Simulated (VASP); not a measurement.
# GaAsO4 (P3_121) in VASP: a series of runs

The runs below take GaAsO4 through electric field gradients, with r2SCAN.

Program: VASP 6.6.1. These are calculated values, not measurements. Logs are shortened: lines on timing, memory, paths and dates and some standing lists are left out, and cuts for length are marked.

## (1) The cell of the first run

Symmetry: P3_121, No. 152, trigonal system. Conventional cell: a = 5.025 Å, b = 5.025 Å, c = 11.408 Å, α = 90.00°, β = 90.00°, γ = 120.00°. Ga (site symmetry 2) has 4 O at 1.85 to 1.86 Å within 2.5 Å. Within 2.3 Å of As (site symmetry 2) lie 4 O at 1.70 to 1.71 Å. O (site symmetry 1) has 1 As at 1.71 Å and 1 Ga at 1.85 Å within 2.3 Å. Within 2.3 Å of O (site symmetry 1) lie 1 As at 1.70 Å and 1 Ga at 1.86 Å.

## (2) Electric field gradients, r2SCAN

The input, POSCAR:

```
GaAsO4
1.0
    5.0250000000      0.0000000000      0.0000000000
   -2.5125000000      4.3517776540      0.0000000000
    0.0000000000      0.0000000000     11.4080000000
Ga As O
3 3 12
Direct
    0.4483389081      0.0000000000      0.3333333333
    0.0000000000      0.4483389081      0.6666666667
    0.5516610919      0.5516610919      0.0000000000
    0.4476108465      0.0000000000      0.8333333333
    0.0000000000      0.4476108465      0.1666666667
    0.5523891535      0.5523891535      0.5000000000
    0.3932670055      0.3203845666      0.3809259561
    0.6796154334      0.0728824389      0.7142592894
    0.9271175611      0.6067329945      0.0475926227
    0.3203845666      0.3932670055      0.6190740439
    0.0728824389      0.6796154334      0.2857407106
    0.6067329945      0.9271175611      0.9524073773
    0.3933527729      0.2979526083      0.8700176480
    0.7020473917      0.0954001646      0.2033509813
    0.9045998354      0.6066472271      0.5366843146
    0.2979526083      0.3933527729      0.1299823520
    0.0954001646      0.7020473917      0.7966490187
    0.6066472271      0.9045998354      0.4633156854
```

The input, INCAR.step1:

```
  PREC = Accurate
  ENCUT = 520
  ISMEAR = -1
  SIGMA = 0.02
  LREAL = Auto
  LASPH = True
  NELM = 100
  NBANDS = 78
  GGA = PE
  ALGO = Normal
  EDIFF = 1E-4
  LWAVE = True
  LCHARG = False
```

The input, INCAR.step2:

```
  PREC = Accurate
  ENCUT = 520
  EDIFF = 1E-8
  ISMEAR = -1
  SIGMA = 0.02
  LREAL = Auto
  LASPH = True
  NELM = 100
  ALGO = Normal
  ISIF = 2
  LWAVE = False
  LCHARG = False
  METAGGA = R2SCAN
  LMIXTAU = True
  LEFG = True
  NBANDS = 78
  ISTART = 1
```

The input, KPOINTS:

```
Automatic mesh
0
Gamma
  5 5 2
```

Potentials or basis: VASP PAW PBE potentials, release 64 (Ga_d, As, O).

On the command line:

```console
$ cat potpaw_PBE.64/Ga_d/POTCAR potpaw_PBE.64/As/POTCAR potpaw_PBE.64/O/POTCAR > POTCAR
$ cp INCAR.step1 INCAR
$ mpirun -np 1 vasp_std > vasp.out
$ cp INCAR.step2 INCAR
$ mpirun -np 1 vasp_std > vasp.out
```

OUTCAR:

```text
PREC = Accurate
   ENCUT = 520
   EDIFF = 1E-8
   ISMEAR = -1
   LREAL = Auto
   LASPH = True
   NELM = 100
   ISIF = 2
   METAGGA = R2SCAN
   ISTART = 1

 ion  position               nearest neighbor table
   1  0.448  0.000  0.333-  11 1.85   7 1.85  14 1.86  18 1.86
   2  0.000  0.448  0.667-   8 1.85  10 1.85  17 1.86  15 1.86
   3  0.552  0.552  0.000-  12 1.85   9 1.85  13 1.86  16 1.86
   4  0.448  0.000  0.833-  17 1.70  13 1.70   8 1.71  12 1.71
   5  0.000  0.448  0.167-  14 1.70  16 1.70  11 1.71   9 1.71
   6  0.552  0.552  0.500-  18 1.70  15 1.70   7 1.71  10 1.71
   7  0.393  0.320  0.381-   6 1.71   1 1.85
   8  0.680  0.073  0.714-   4 1.71   2 1.85
   9  0.927  0.607  0.048-   5 1.71   3 1.85
  10  0.320  0.393  0.619-   6 1.71   2 1.85
  11  0.073  0.680  0.286-   5 1.71   1 1.85
  12  0.607  0.927  0.952-   4 1.71   3 1.85
  13  0.393  0.298  0.870-   4 1.70   3 1.86
  14  0.702  0.095  0.203-   5 1.70   1 1.86
  15  0.905  0.607  0.537-   6 1.70   2 1.86
  16  0.298  0.393  0.130-   5 1.70   3 1.86
  17  0.095  0.702  0.797-   4 1.70   2 1.86
  18  0.607  0.905  0.463-   6 1.70   1 1.86

  LATTYP: Found a hexagonal cell.
 ALAT       =     5.0250000000
 C/A-ratio  =     2.2702487562

  Lattice vectors:

 A1 = (   5.0250000000,   0.0000000000,   0.0000000000)
 A2 = (  -2.5125000000,   4.3517776540,   0.0000000000)
 A3 = (   0.0000000000,   0.0000000000,  11.4080000000)

Analysis of symmetry for initial positions (statically):
=====================================================================
 Subroutine PRICEL returns:
 Original cell was already a primitive cell.

 Routine SETGRP: Setting up the symmetry group for a
 hexagonal supercell.

 Subroutine GETGRP returns: Found  6 space group operations
 (whereof  2 operations were pure point group operations)
 out of a pool of 24 trial point group operations.

The static configuration has the point symmetry C_2 .
 The point group associated with its full space group is D_3 .

Analysis of symmetry for dynamics (positions and initial velocities):
=====================================================================
 Subroutine PRICEL returns:
 Original cell was already a primitive cell.

 Routine SETGRP: Setting up the symmetry group for a
 hexagonal supercell.

 Subroutine GETGRP returns: Found  6 space group operations
 (whereof  2 operations were pure point group operations)
 out of a pool of 24 trial point group operations.

The dynamic configuration has the point symmetry C_2 .
 The point group associated with its full space group is D_3 .

 Subroutine INISYM returns: Found  6 space group operations
 (whereof  2 operations are pure point group operations),
 and found     1 'primitive' translations

----------------------------------------------------------------------------------------

                                     Primitive cell

  volume of cell :     249.4665

  direct lattice vectors                    reciprocal lattice vectors
     5.025000000  0.000000000  0.000000000     0.199004975  0.114895576  0.000000000
    -2.512500000  4.351777654  0.000000000     0.000000000  0.229791152  0.000000000
     0.000000000  0.000000000 11.408000000     0.000000000  0.000000000  0.087657784

  length of vectors
     5.025000000  5.025000000 11.408000000     0.229791152  0.229791152  0.087657784

  position of ions in fractional coordinates (direct lattice)
     0.448338908  0.000000000  0.333333333
     1.000000000  0.448338908  0.666666667
     0.551661092  0.551661092  0.000000000
     0.447610846  0.000000000  0.833333333
     1.000000000  0.447610846  0.166666667
     0.552389154  0.552389154  0.500000000
[... 10 lines left out ...]
     0.095400165  0.702047392  0.796649019
     0.606647227  0.904599835  0.463315685

  ion indices of the primitive-cell ions
   primitive index   ion index
                 1           1
                 2           2
                 3           3
                 4           4
                 5           5
                 6           6
[... 10 lines left out ...]
                17          17
                18          18

[... 39 lines left out ...]
   number of dos      NEDOS =    301   number of ions     NIONS =     18
   total plane-waves  NPLWV = 144000
   dimension x,y,z NGX =    40 NGY =   40 NGZ =   90
   dimension x,y,z NGXF=    80 NGYF=   80 NGZF=  180
   ions per type =               3   3  12
   NGX,Y,Z   is equivalent  to a cutoff of  13.23, 13.23, 13.12 a.u.
   NGXF,Y,Z  is equivalent  to a cutoff of  26.47, 26.47, 26.23 a.u.
 SYSTEM =  unknown system
   PREC   = accura    normal or accurate (medium, high low for compatibility)
   ISTART =      1    job   : 0-new  1-cont  2-samecut
   ICHARG =      0    charge: 1-file 2-atom 10-const
   ISPIN  =      1    spin polarized calculation?
   LNONCOLLINEAR =      F non collinear calculations
   LSORBIT =      F    spin-orbit coupling
   LASPH  =      T    aspherical Exc in radial PAW
   ENCUT  =  520.0 eV  38.22 Ry    6.18 a.u.   9.34  9.34 21.21*2*pi/ulx,y,z
   NELM   =    100;   NELMIN=  2; NELMDL=  0     # of ELM steps
   EDIFF  = 0.1E-07   stopping-criterion for ELM
   LREAL  =      T    real-space projection
   EDIFFG = 0.1E-06   stopping-criterion for IOM
   NSW    =      0    number of steps for IOM
   IBRION =     -1    ionic relax: 0-MD 1-quasi-New 2-CG
   NFREE  =      0    steps in history (QN), initial steepest desc. (CG)
   ISIF   =      2    stress and relaxation
   ISYM   =      2    0-nonsym 1-usesym 2-fastsym
   POTIM  = 0.5000    time-step for ionic-motion
   TEBEG  =    0.0;   TEEND  =   0.0 temperature during run
   PSTRESS=    0.0 pullay stress
   NELECT =     126.0000    total number of electrons
   NUPDOWN=      -1.0000    fix difference up-down
   EMIN   =  10.00;   EMAX   =-10.00  energy-range for DOS
   EFERMI =   0.00;   METHOD = LEGACY
   ISMEAR =    -1;   SIGMA  =   0.02  broadening in eV -4-tet -1-fermi 0-gaus
   EFERMI_NEDOS =   21; number of points for ismear=-14 and -15
   IALGO  =     38    algorithm
   IMIX   =      4    mixing-type and parameters
     AMIX     =   0.40;   BMIX     =  1.00
     AMIX_MAG =   1.60;   BMIX_MAG =  1.00
  volume/ion in A,a.u.               =      13.86        93.53
  Fermi-wavevector in a.u.,A,eV,Ry     =   1.303750  2.463730 23.126687  1.699764
  Thomas-Fermi vector in A             =   2.434731
   LORBIT       =      0    0 simple, 1 ext, 2 COOP (PROOUT), +10 PAW based schemes
   METAGGA = R2SCAN    functional components
   LHFCALC =     F    Hartree Fock is set to
   AEXX    =    0.0000 exact exchange contribution
   IVDW    =     0    specifies the selected vdW correction
   LEPSILON=     F    determine dielectric tensor
   LRPA    =     F    only Hartree local field effects (RPA)
 non-spin polarized calculation
  energy-cutoff  :      520.00
  volume of cell :      249.47
 maximum number of plane-waves:      6739
 NGX is ok and might be reduce to    40
   NGX = 19   NGY = 19   NGZ = 43

 number of electron     125.9999978 magnetization

 Free energy of the ion-electron system (eV)
  ---------------------------------------------------
  ext. energy  EPLUGINS =         0.00000000
  ---------------------------------------------------
  free energy    TOTEN  =      -179.55050934 eV

  energy without entropy =     -179.55050934  energy(sigma->0) =     -179.55050934

 E-fermi :   0.2681     XC(G=0): -10.0702

 val. band max:       -0.2314730232   @ k =   0.4000   0.2000   0.0000
 cond. band min:       3.5916205737   @ k =   0.0000   0.0000   0.0000
 fundamental gap:      3.8230935969
 Fermi energy:         0.2681063568

 k-point     1 :       0.0000    0.0000    0.0000
  band No.  band energies     occupation
      1     -20.4276      2.00000
      2     -20.1888      2.00000
      3     -20.1888      2.00000
      4     -18.4547      2.00000
      5     -18.4547      2.00000
      6     -18.2457      2.00000
[... 769 lines left out ...]
     74       9.4891      0.00000
     75       9.5492      0.00000
 [bands above 75 left out]

------------------------ aborting loop because EDIFF is reached ----------------------------------------

  FORCE on cell =-STRESS in cart. coord.  units (eV):
  Direction    XX          YY          ZZ          XY          YZ          ZX
  --------------------------------------------------------------------------------------
  -------------------------------------------------------------------------------------
  Total       -4.5339649     -4.5339649     -3.5433134      0.0000000      0.0000000      0.0000000
  in kB      -29.1190005    -29.1190005    -22.7566262      0.0000000      0.0000000      0.0000000
  external PRESSURE =     -26.9982090 kB  Pullay stress =       0.0000000 kB

 VOLUME and BASIS-vectors are now :
 -----------------------------------------------------------------------------
  energy-cutoff  :      520.00
  volume of cell :      249.47
      direct lattice vectors                 reciprocal lattice vectors
     5.025000000  0.000000000  0.000000000     0.199004975  0.114895576  0.000000000
    -2.512500000  4.351777654  0.000000000     0.000000000  0.229791152  0.000000000
     0.000000000  0.000000000 11.408000000     0.000000000  0.000000000  0.087657784

 POSITION                                       TOTAL-FORCE (eV/Angst)
 -----------------------------------------------------------------------------------
      2.25290      0.00000      3.80267        -0.030786     -0.000000      0.000000
     -1.12645      1.95107      7.60533         0.015393     -0.026661      0.000000
      1.38605      2.40071      0.00000         0.015393      0.026661      0.000000
      2.24924      0.00000      9.50667        -0.068831     -0.000000      0.000000
     -1.12462      1.94790      1.90133         0.034415     -0.059609      0.000000
      1.38788      2.40387      5.70400         0.034415      0.059609      0.000000
[... 10 lines left out ...]
     -1.28451      3.05515      9.08817         0.280512      0.137448     -0.100341
      0.77560      3.93662      5.28551        -0.021223     -0.311655     -0.100341
 -----------------------------------------------------------------------------------
    total drift:                                0.000290      0.000504      0.000002

  FREE ENERGIE OF THE ION-ELECTRON SYSTEM (eV)
  ---------------------------------------------------
  free  energy   TOTEN  =      -179.5505093443 eV

  energy  without entropy=     -179.5505093443  energy(sigma->0) =     -179.55050934

 Electric field gradients (V/A^2)
---------------------------------------------------------------------
 ion       V_xx      V_yy      V_zz      V_xy      V_xz      V_yz
---------------------------------------------------------------------
   1      14.217    -1.172   -13.046    -0.004     0.000    -7.390
   2       2.679    10.367   -13.046    -6.665     6.400     3.695
   3       2.679    10.367   -13.046     6.658    -6.400     3.695
   4       6.419    -2.639    -3.780     0.000     0.000    -5.862
   5      -0.375     4.155    -3.780    -3.922     5.077     2.931
   6      -0.374     4.155    -3.780     3.922    -5.077     2.931
[... 10 lines left out ...]
  17     -13.717    39.879   -26.162    92.198    16.660    77.986
  18     -53.367    79.528   -26.161   -69.307    59.208   -53.421
---------------------------------------------------------------------

 Electric field gradients after diagonalization (V/A^2)
 (convention: |V_zz| > |V_xx| > |V_yy|)
----------------------------------------------------------------------
 ion       V_xx      V_yy      V_zz     asymmetry (V_yy - V_xx)/ V_zz
----------------------------------------------------------------------
   1      14.217     2.371   -16.588       0.714
   2      14.217     2.371   -16.588       0.714
   3      14.211     2.376   -16.587       0.714
   4       6.419     2.681    -9.100       0.411
   5       6.419     2.681    -9.100       0.411
   6       6.419     2.680    -9.100       0.411
[... 10 lines left out ...]
  17    -104.000   -37.327   141.328       0.472
  18    -104.001   -37.327   141.327       0.472
----------------------------------------------------------------------

           NMR quadrupolar parameters

 Cq : quadrupolar parameter    Cq=e*Q*V_zz/h
 eta: asymmetry parameters     (V_yy - V_xx)/ V_zz
 Q  : nuclear electric quadrupole moment in mb (millibarn)
----------------------------------------------------------------------
 ion       Cq(MHz)       eta       Q (mb)
----------------------------------------------------------------------
   1      -0.040       0.714       1.000
   2      -0.040       0.714       1.000
   3      -0.040       0.714       1.000
   4      -0.022       0.411       1.000
   5      -0.022       0.411       1.000
   6      -0.022       0.411       1.000
[... 10 lines left out ...]
  17       0.342       0.472       1.000
  18       0.342       0.472       1.000
----------------------------------------------------------------------
```

It took 32 min on 1 thread of AMD EPYC 7R43 (Zen 3), shared host; peak memory 0.41 GiB.

Results:

* Free energy: -179.5505 eV
* Pressure: -2.7 GPa
* Largest force: 0.350 eV/Å
* Band gap on the k mesh: 3.82 eV (least direct gap 3.88 eV)
* Largest electric field gradient by atom: Ga -16.6; As -9.1; O +140.3, +141.3 (each value once) V/Å²

Forces on the atoms (eV/Å):
```
Ga  -0.031  0.000  0.000
Ga   0.015 -0.027  0.000
Ga   0.015  0.027  0.000
As  -0.069  0.000  0.000
As   0.034 -0.060  0.000
As   0.034  0.060  0.000
O    0.208  0.081  0.270
O   -0.174  0.139  0.270
O   -0.034 -0.220  0.270
O   -0.034  0.220 -0.270
O    0.208 -0.081 -0.270
O   -0.174 -0.139 -0.270
O    0.281 -0.137  0.100
O   -0.021  0.312  0.100
O   -0.259 -0.174  0.100
O   -0.259  0.174 -0.100
O    0.281  0.137 -0.100
O   -0.021 -0.312 -0.100
```

Stress tensor (GPa, compression positive):
```
-2.91  0.00  0.00
 0.00 -2.91  0.00
 0.00  0.00 -2.28
```

Levels at points of the mesh, in eV from the valence-band top:
```csv
k point,band 59,band 60,band 61,band 62,band 63,band 64,band 65,band 66,band 67,band 68
"(0.00, 0.00, 0.00)",-0.44,-0.38,-0.17,-0.06,-0.06,3.82,5.68,5.68,7.94,7.94
"(0.00, 0.00, 0.50)",-0.43,-0.18,-0.14,-0.14,-0.11,4.46,4.46,6.51,7.39,8.53
```

Electric field gradients, principal values (V/Å²):
```
atom    least    middle  greatest (by size)
1 Ga    2.371    14.217             -16.588
2 Ga    2.371    14.217             -16.588
3 Ga    2.376    14.211             -16.587
4 As    2.681     6.419              -9.100
5 As    2.681     6.419              -9.100
6 As    2.680     6.419              -9.100
 7 O  -31.284  -109.018             140.303
 8 O  -31.284  -109.019             140.303
 9 O  -31.284  -109.019             140.303
10 O  -31.284  -109.018             140.303
11 O  -31.284  -109.019             140.303
12 O  -31.284  -109.019             140.303
13 O  -37.327  -104.000             141.327
14 O  -37.327  -104.000             141.328
15 O  -37.327  -104.001             141.327
16 O  -37.327  -104.000             141.327
17 O  -37.327  -104.000             141.328
18 O  -37.327  -104.001             141.327
```

Caveat: without QUAD_EFG the Cq values of the log hold for a quadrupole moment of 1 mb, not for the nuclei; the PAW data sets were made with another functional, which shifts forces and pressure a little. A k mesh can miss the band edges.

(Part 1 of 2 ends here.)
